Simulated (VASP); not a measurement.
# HfOs (Pm-3m) in VASP: single point with r2SCAN

Aim: the single point of HfOs with r2SCAN.

Everything below comes from runs of VASP 6.6.1. Logs are shortened: lines on timing, memory, paths and dates and some standing lists are left out, and cuts for length are marked.

## Step 1: The structure

It takes space group Pm-3m (No. 221, cubic). The conventional cell has a = 3.239 Å, b = 3.239 Å, c = 3.239 Å, α = 90.00°, β = 90.00°, γ = 90.00°. Around Hf (site symmetry m-3m) lie 8 Os at 2.81 Å. Os (site symmetry m-3m) is surrounded by 8 Hf at 2.81 Å.

## Step 2: Single point, r2SCAN

The input, POSCAR:

```
HfOs
1.0
    3.2390000000      0.0000000000      0.0000000000
    0.0000000000      3.2390000000      0.0000000000
    0.0000000000      0.0000000000      3.2390000000
Hf Os
1 1
Direct
    0.0000000000      0.0000000000      0.0000000000
    0.5000000000      0.5000000000      0.5000000000
```

The input, INCAR.step1:

```
ALGO     = Normal         # electronic algorithm
EDIFF    = 1E-4           # SCF threshold, eV
ENCUT    = 520            # plane-wave cutoff, eV
GGA      = PE             # functional
ISMEAR   = 0              # smearing method
LASPH    = True           # aspherical terms in the spheres
LCHARG   = False          # write CHGCAR
LREAL    = False          # projectors in reciprocal space
LWAVE    = True           # write WAVECAR
NBANDS   = 16             # bands
NELM     = 100            # most SCF steps
PREC     = Accurate       # precision mode
SIGMA    = 0.15           # smearing width, eV
```

The input, INCAR.step2:

```
ALGO     = Normal         # electronic algorithm
EDIFF    = 1E-6           # SCF threshold, eV
ENCUT    = 520            # plane-wave cutoff, eV
ISIF     = 2              # what is computed and relaxed
ISMEAR   = 0              # smearing method
ISTART   = 1            
LASPH    = True           # aspherical terms in the spheres
LCHARG   = False          # write CHGCAR
LMIXTAU  = True         
LREAL    = False          # projectors in reciprocal space
LWAVE    = False          # write WAVECAR
METAGGA  = R2SCAN         # meta-GGA
NBANDS   = 16             # bands
NELM     = 100            # most SCF steps
PREC     = Accurate       # precision mode
SIGMA    = 0.15           # smearing width, eV
```

The input, KPOINTS:

```
k-points
0
Gamma
  16 16 16
```

Potentials or basis: VASP PAW PBE potentials, release 64 (Hf_pv, Os).

Run with:

```bash
> cat potpaw_PBE.64/Hf_pv/POTCAR potpaw_PBE.64/Os/POTCAR > POTCAR
> cp INCAR.step1 INCAR
> mpirun -np 1 vasp_std > vasp.out
> cp INCAR.step2 INCAR
> mpirun -np 1 vasp_std > vasp.out
```

OUTCAR:

```text
EDIFF = 1E-6
   ENCUT = 520
   ISIF = 2
   ISMEAR = 0
   ISTART = 1
   LASPH = True
   LREAL = False
   METAGGA = R2SCAN
   NELM = 100
   PREC = Accurate

 ion  position               nearest neighbor table
   1  0.000  0.000  0.000-   2 2.81   2 2.81   2 2.81   2 2.81   2 2.81   2 2.81   2 2.81   2 2.81

   2  0.500  0.500  0.500-   1 2.81   1 2.81   1 2.81   1 2.81   1 2.81   1 2.81   1 2.81   1 2.81

  LATTYP: Found a simple cubic cell.
 ALAT       =     3.2390000000

  Lattice vectors:

 A1 = (   3.2390000000,   0.0000000000,   0.0000000000)
 A2 = (   0.0000000000,   3.2390000000,   0.0000000000)
 A3 = (   0.0000000000,   0.0000000000,   3.2390000000)

Analysis of symmetry for initial positions (statically):
=====================================================================
 Subroutine PRICEL returns:
 Original cell was already a primitive cell.

 Routine SETGRP: Setting up the symmetry group for a
 simple cubic supercell.

 Subroutine GETGRP returns: Found 48 space group operations
 (whereof 48 operations were pure point group operations)
 out of a pool of 48 trial point group operations.

The static configuration has the point symmetry O_h .

Analysis of symmetry for dynamics (positions and initial velocities):
=====================================================================
 Subroutine PRICEL returns:
 Original cell was already a primitive cell.

 Routine SETGRP: Setting up the symmetry group for a
 simple cubic supercell.

 Subroutine GETGRP returns: Found 48 space group operations
 (whereof 48 operations were pure point group operations)
 out of a pool of 48 trial point group operations.

The dynamic configuration has the point symmetry O_h .

 Subroutine INISYM returns: Found 48 space group operations
 (whereof 48 operations are pure point group operations),
 and found     1 'primitive' translations

----------------------------------------------------------------------------------------

                                     Primitive cell

  volume of cell :      33.9807

  direct lattice vectors                    reciprocal lattice vectors
     3.239000000  0.000000000  0.000000000     0.308737265  0.000000000  0.000000000
     0.000000000  3.239000000  0.000000000     0.000000000  0.308737265  0.000000000
     0.000000000  0.000000000  3.239000000     0.000000000  0.000000000  0.308737265

  length of vectors
     3.239000000  3.239000000  3.239000000     0.308737265  0.308737265  0.308737265

  position of ions in fractional coordinates (direct lattice)
     0.000000000  0.000000000  0.000000000
     0.500000000  0.500000000  0.500000000

  ion indices of the primitive-cell ions
   primitive index   ion index
                 1           1
                 2           2

----------------------------------------------------------------------------------------

 KPOINTS: k-points

Automatic generation of k-mesh.
 Grid dimensions read from file:
 generate k-points for:   16   16   16

 Generating k-lattice:

  Cartesian coordinates                     Fractional coordinates (reciprocal lattice)
     0.019296079  0.000000000  0.000000000     0.062500000  0.000000000  0.000000000
     0.000000000  0.019296079  0.000000000     0.000000000  0.062500000  0.000000000
     0.000000000  0.000000000  0.019296079     0.000000000  0.000000000  0.062500000

  Length of vectors
     0.019296079  0.019296079  0.019296079

  Shift w.r.t. Gamma in fractional coordinates (k-lattice)
     0.000000000  0.000000000  0.000000000

 Subroutine IBZKPT returns following result:
 ===========================================

 Found    165 irreducible k-points:

 Following reciprocal coordinates:
            Coordinates               Weight
  0.000000  0.000000  0.000000      1.000000
  0.062500  0.000000  0.000000      6.000000
  0.125000  0.000000  0.000000      6.000000
  0.187500  0.000000  0.000000      6.000000
  0.250000  0.000000  0.000000      6.000000
  0.312500  0.000000  0.000000      6.000000
[... 16 lines left out ...]
  0.437500  0.125000  0.000000     24.000000
  0.500000  0.125000  0.000000     12.000000
 [... further k-points ...]
   k-points           NKPTS =    165   k-points in BZ     NKDIM =    165   number of bands    NBANDS=     16
   number of dos      NEDOS =    301   number of ions     NIONS =      2
   total plane-waves  NPLWV =  13824
   dimension x,y,z NGX =    24 NGY =   24 NGZ =   24
   dimension x,y,z NGXF=    48 NGYF=   48 NGZF=   48
   ions per type =               1   1
   NGX,Y,Z   is equivalent  to a cutoff of  12.32, 12.32, 12.32 a.u.
   NGXF,Y,Z  is equivalent  to a cutoff of  24.64, 24.64, 24.64 a.u.
 SYSTEM =  unknown system
   PREC   = accura    normal or accurate (medium, high low for compatibility)
   ISTART =      1    job   : 0-new  1-cont  2-samecut
   ICHARG =      0    charge: 1-file 2-atom 10-const
   ISPIN  =      1    spin polarized calculation?
   LNONCOLLINEAR =      F non collinear calculations
   LSORBIT =      F    spin-orbit coupling
   LASPH  =      T    aspherical Exc in radial PAW
   ENCUT  =  520.0 eV  38.22 Ry    6.18 a.u.   6.02  6.02  6.02*2*pi/ulx,y,z
   NELM   =    100;   NELMIN=  2; NELMDL=  0     # of ELM steps
   EDIFF  = 0.1E-05   stopping-criterion for ELM
   LREAL  =      F    real-space projection
   EDIFFG = 0.1E-04   stopping-criterion for IOM
   NSW    =      0    number of steps for IOM
   IBRION =     -1    ionic relax: 0-MD 1-quasi-New 2-CG
   NFREE  =      0    steps in history (QN), initial steepest desc. (CG)
   ISIF   =      2    stress and relaxation
   ISYM   =      2    0-nonsym 1-usesym 2-fastsym
   POTIM  = 0.5000    time-step for ionic-motion
   TEBEG  =    0.0;   TEEND  =   0.0 temperature during run
   PSTRESS=    0.0 pullay stress
   NELECT =      18.0000    total number of electrons
   NUPDOWN=      -1.0000    fix difference up-down
   EMIN   =  10.00;   EMAX   =-10.00  energy-range for DOS
   EFERMI =   0.00;   METHOD = LEGACY
   ISMEAR =     0;   SIGMA  =   0.15  broadening in eV -4-tet -1-fermi 0-gaus
   EFERMI_NEDOS =   21; number of points for ismear=-14 and -15
   IALGO  =     38    algorithm
   IMIX   =      4    mixing-type and parameters
     AMIX     =   0.40;   BMIX     =  1.00
     AMIX_MAG =   1.60;   BMIX_MAG =  1.00
  volume/ion in A,a.u.               =      16.99       114.66
  Fermi-wavevector in a.u.,A,eV,Ry     =   1.324610  2.503150 23.872671  1.754592
  Thomas-Fermi vector in A             =   2.454132
   LORBIT       =      0    0 simple, 1 ext, 2 COOP (PROOUT), +10 PAW based schemes
   METAGGA = R2SCAN    functional components
   LHFCALC =     F    Hartree Fock is set to
   AEXX    =    0.0000 exact exchange contribution
   IVDW    =     0    specifies the selected vdW correction
   LEPSILON=     F    determine dielectric tensor
   LRPA    =     F    only Hartree local field effects (RPA)
 non-spin polarized calculation
 Gauss-broadening in eV      SIGMA  =   0.15
  energy-cutoff  :      520.00
  volume of cell :       33.98
 maximum number of plane-waves:       934
   NGX = 13   NGY = 13   NGZ = 13

 number of electron      18.0000003 magnetization

 Free energy of the ion-electron system (eV)
  ---------------------------------------------------
  ext. energy  EPLUGINS =         0.00000000
  ---------------------------------------------------
  free energy    TOTEN  =       -99.82948818 eV

  energy without entropy =      -99.82729724  energy(sigma->0) =      -99.82839271

 E-fermi :   6.9533     XC(G=0): -13.8413

 val. band max:        6.9435799354   @ k =   0.5000   0.3750   0.0000
 cond. band min:       7.0092047280   @ k =   0.5000   0.4375   0.1250
 fundamental gap:      0.0656247925
 Fermi energy:         6.9532721090

 k-point     1 :       0.0000    0.0000    0.0000
  band No.  band energies     occupation
      1     -24.5611      2.00000
      2     -24.5611      2.00000
      3     -24.5611      2.00000
      4      -2.4719      2.00000
      5       1.5124      2.00000
      6       1.5124      2.00000
[... 8 lines left out ...]
     15      15.3383      0.00000
     16      15.3383      0.00000

 k-point     2 :       0.0625    0.0000    0.0000
  band No.  band energies     occupation
      1     -24.5773      2.00000
      2     -24.5605      2.00000
      3     -24.5605      2.00000
      4      -2.3783      2.00000
      5       1.5563      2.00000
      6       1.5809      2.00000
[... 8 lines left out ...]
     15      15.0172      0.00000
     16      15.9978      0.00000

 k-point     3 :       0.1250    0.0000    0.0000
  band No.  band energies     occupation
      1     -24.6233      2.00000
      2     -24.5587      2.00000
      3     -24.5587      2.00000
      4      -2.1022      2.00000
      5       1.6866      2.00000
      6       1.7757      2.00000
[... 8 lines left out ...]
     15      14.2453      0.00000
     16      17.2425      0.00000

 k-point     4 :       0.1875    0.0000    0.0000
  band No.  band energies     occupation
      1     -24.6914      2.00000
      2     -24.5561      2.00000
      3     -24.5561      2.00000
      4      -1.6572      2.00000
      5       1.8992      2.00000
      6       2.0634      2.00000
[... 8 lines left out ...]
     15      13.3884      0.00000
     16      18.6576      0.00000
[... 324 lines left out ...]
 k-point    22 :       0.3750    0.1250    0.0000
  band No.  band energies     occupation
      1     -24.9029      2.00000
      2     -24.5997      2.00000
      3     -24.5414      2.00000
      4       0.5475      2.00000
      5       2.6311      2.00000
      6       3.1559      2.00000
[... 8 lines left out ...]
     15      13.3119      0.00000
     16      18.9373      0.00000

 k-point    23 :       0.4375    0.1250    0.0000
  band No.  band energies     occupation
      1     -24.9449      2.00000
      2     -24.5969      2.00000
      3     -24.5392      2.00000
      4       1.2127      2.00000
      5       2.4619      2.00000
      6       3.3483      2.00000
[... 8 lines left out ...]
     15      13.4868      0.00000
     16      18.9374      0.00000

 k-point    24 :       0.5000    0.1250    0.0000
  band No.  band energies     occupation
      1     -24.9596      2.00000
      2     -24.5959      2.00000
      3     -24.5384      2.00000
      4       1.6136      2.00000
      5       2.2205      2.00000
      6       3.4343      2.00000
[... 8 lines left out ...]
     15      13.5864      0.00000
     16      18.9375      0.00000

 [... further k-points ...]

------------------------ aborting loop because EDIFF is reached ----------------------------------------

  FORCE on cell =-STRESS in cart. coord.  units (eV):
  Direction    XX          YY          ZZ          XY          YZ          ZX
  --------------------------------------------------------------------------------------
  -------------------------------------------------------------------------------------
  Total        0.0143802      0.0143802      0.0143802      0.0000000      0.0000000     -0.0000000
  in kB        0.6780225      0.6780225      0.6780225      0.0000000      0.0000000     -0.0000000
  external PRESSURE =       0.6780225 kB  Pullay stress =       0.0000000 kB

 VOLUME and BASIS-vectors are now :
 -----------------------------------------------------------------------------
  energy-cutoff  :      520.00
  volume of cell :       33.98
      direct lattice vectors                 reciprocal lattice vectors
     3.239000000  0.000000000  0.000000000     0.308737265  0.000000000  0.000000000
     0.000000000  3.239000000  0.000000000     0.000000000  0.308737265  0.000000000
     0.000000000  0.000000000  3.239000000     0.000000000  0.000000000  0.308737265

 POSITION                                       TOTAL-FORCE (eV/Angst)
 -----------------------------------------------------------------------------------
      0.00000      0.00000      0.00000         0.000000      0.000000      0.000000
      1.61950      1.61950      1.61950         0.000000      0.000000      0.000000
 -----------------------------------------------------------------------------------
    total drift:                                0.000000      0.000000     -0.000000

  FREE ENERGIE OF THE ION-ELECTRON SYSTEM (eV)
  ---------------------------------------------------
  free  energy   TOTEN  =       -99.8294881801 eV

  energy  without entropy=      -99.8272972436  energy(sigma->0) =      -99.82839271
```

Wall time 79 s (1 thread of Intel Xeon 6975P-C (Granite Rapids), shared host); peak memory 0.22 GiB.

What came out:

| Property | Result |
| --- | --- |
| Free energy | -99.8295 eV |
| Pressure | 0.1 GPa |
| Band gap on the k mesh | none (metal or under the smearing width) |

Levels at points of the mesh, in eV from the Fermi level:
```tsv
k point	band 7	band 8	band 9	band 10	band 11	band 12
(0.00, 0.00, 0.00)	-1.68	-1.68	-1.68	2.85	2.85	6.35
(0.50, 0.00, 0.00)	-1.95	-1.95	-0.78	-0.78	1.28	1.53
(0.50, 0.50, 0.00)	-3.52	0.73	0.73	0.76	0.91	3.55
(0.50, 0.50, 0.50)	-2.12	-2.12	-2.12	0.87	0.87	4.58
```

Caveat: the PAW data sets were made with another functional, which shifts forces and pressure a little. Spin-orbit coupling is left out, which matters for the levels of Hf, Os.
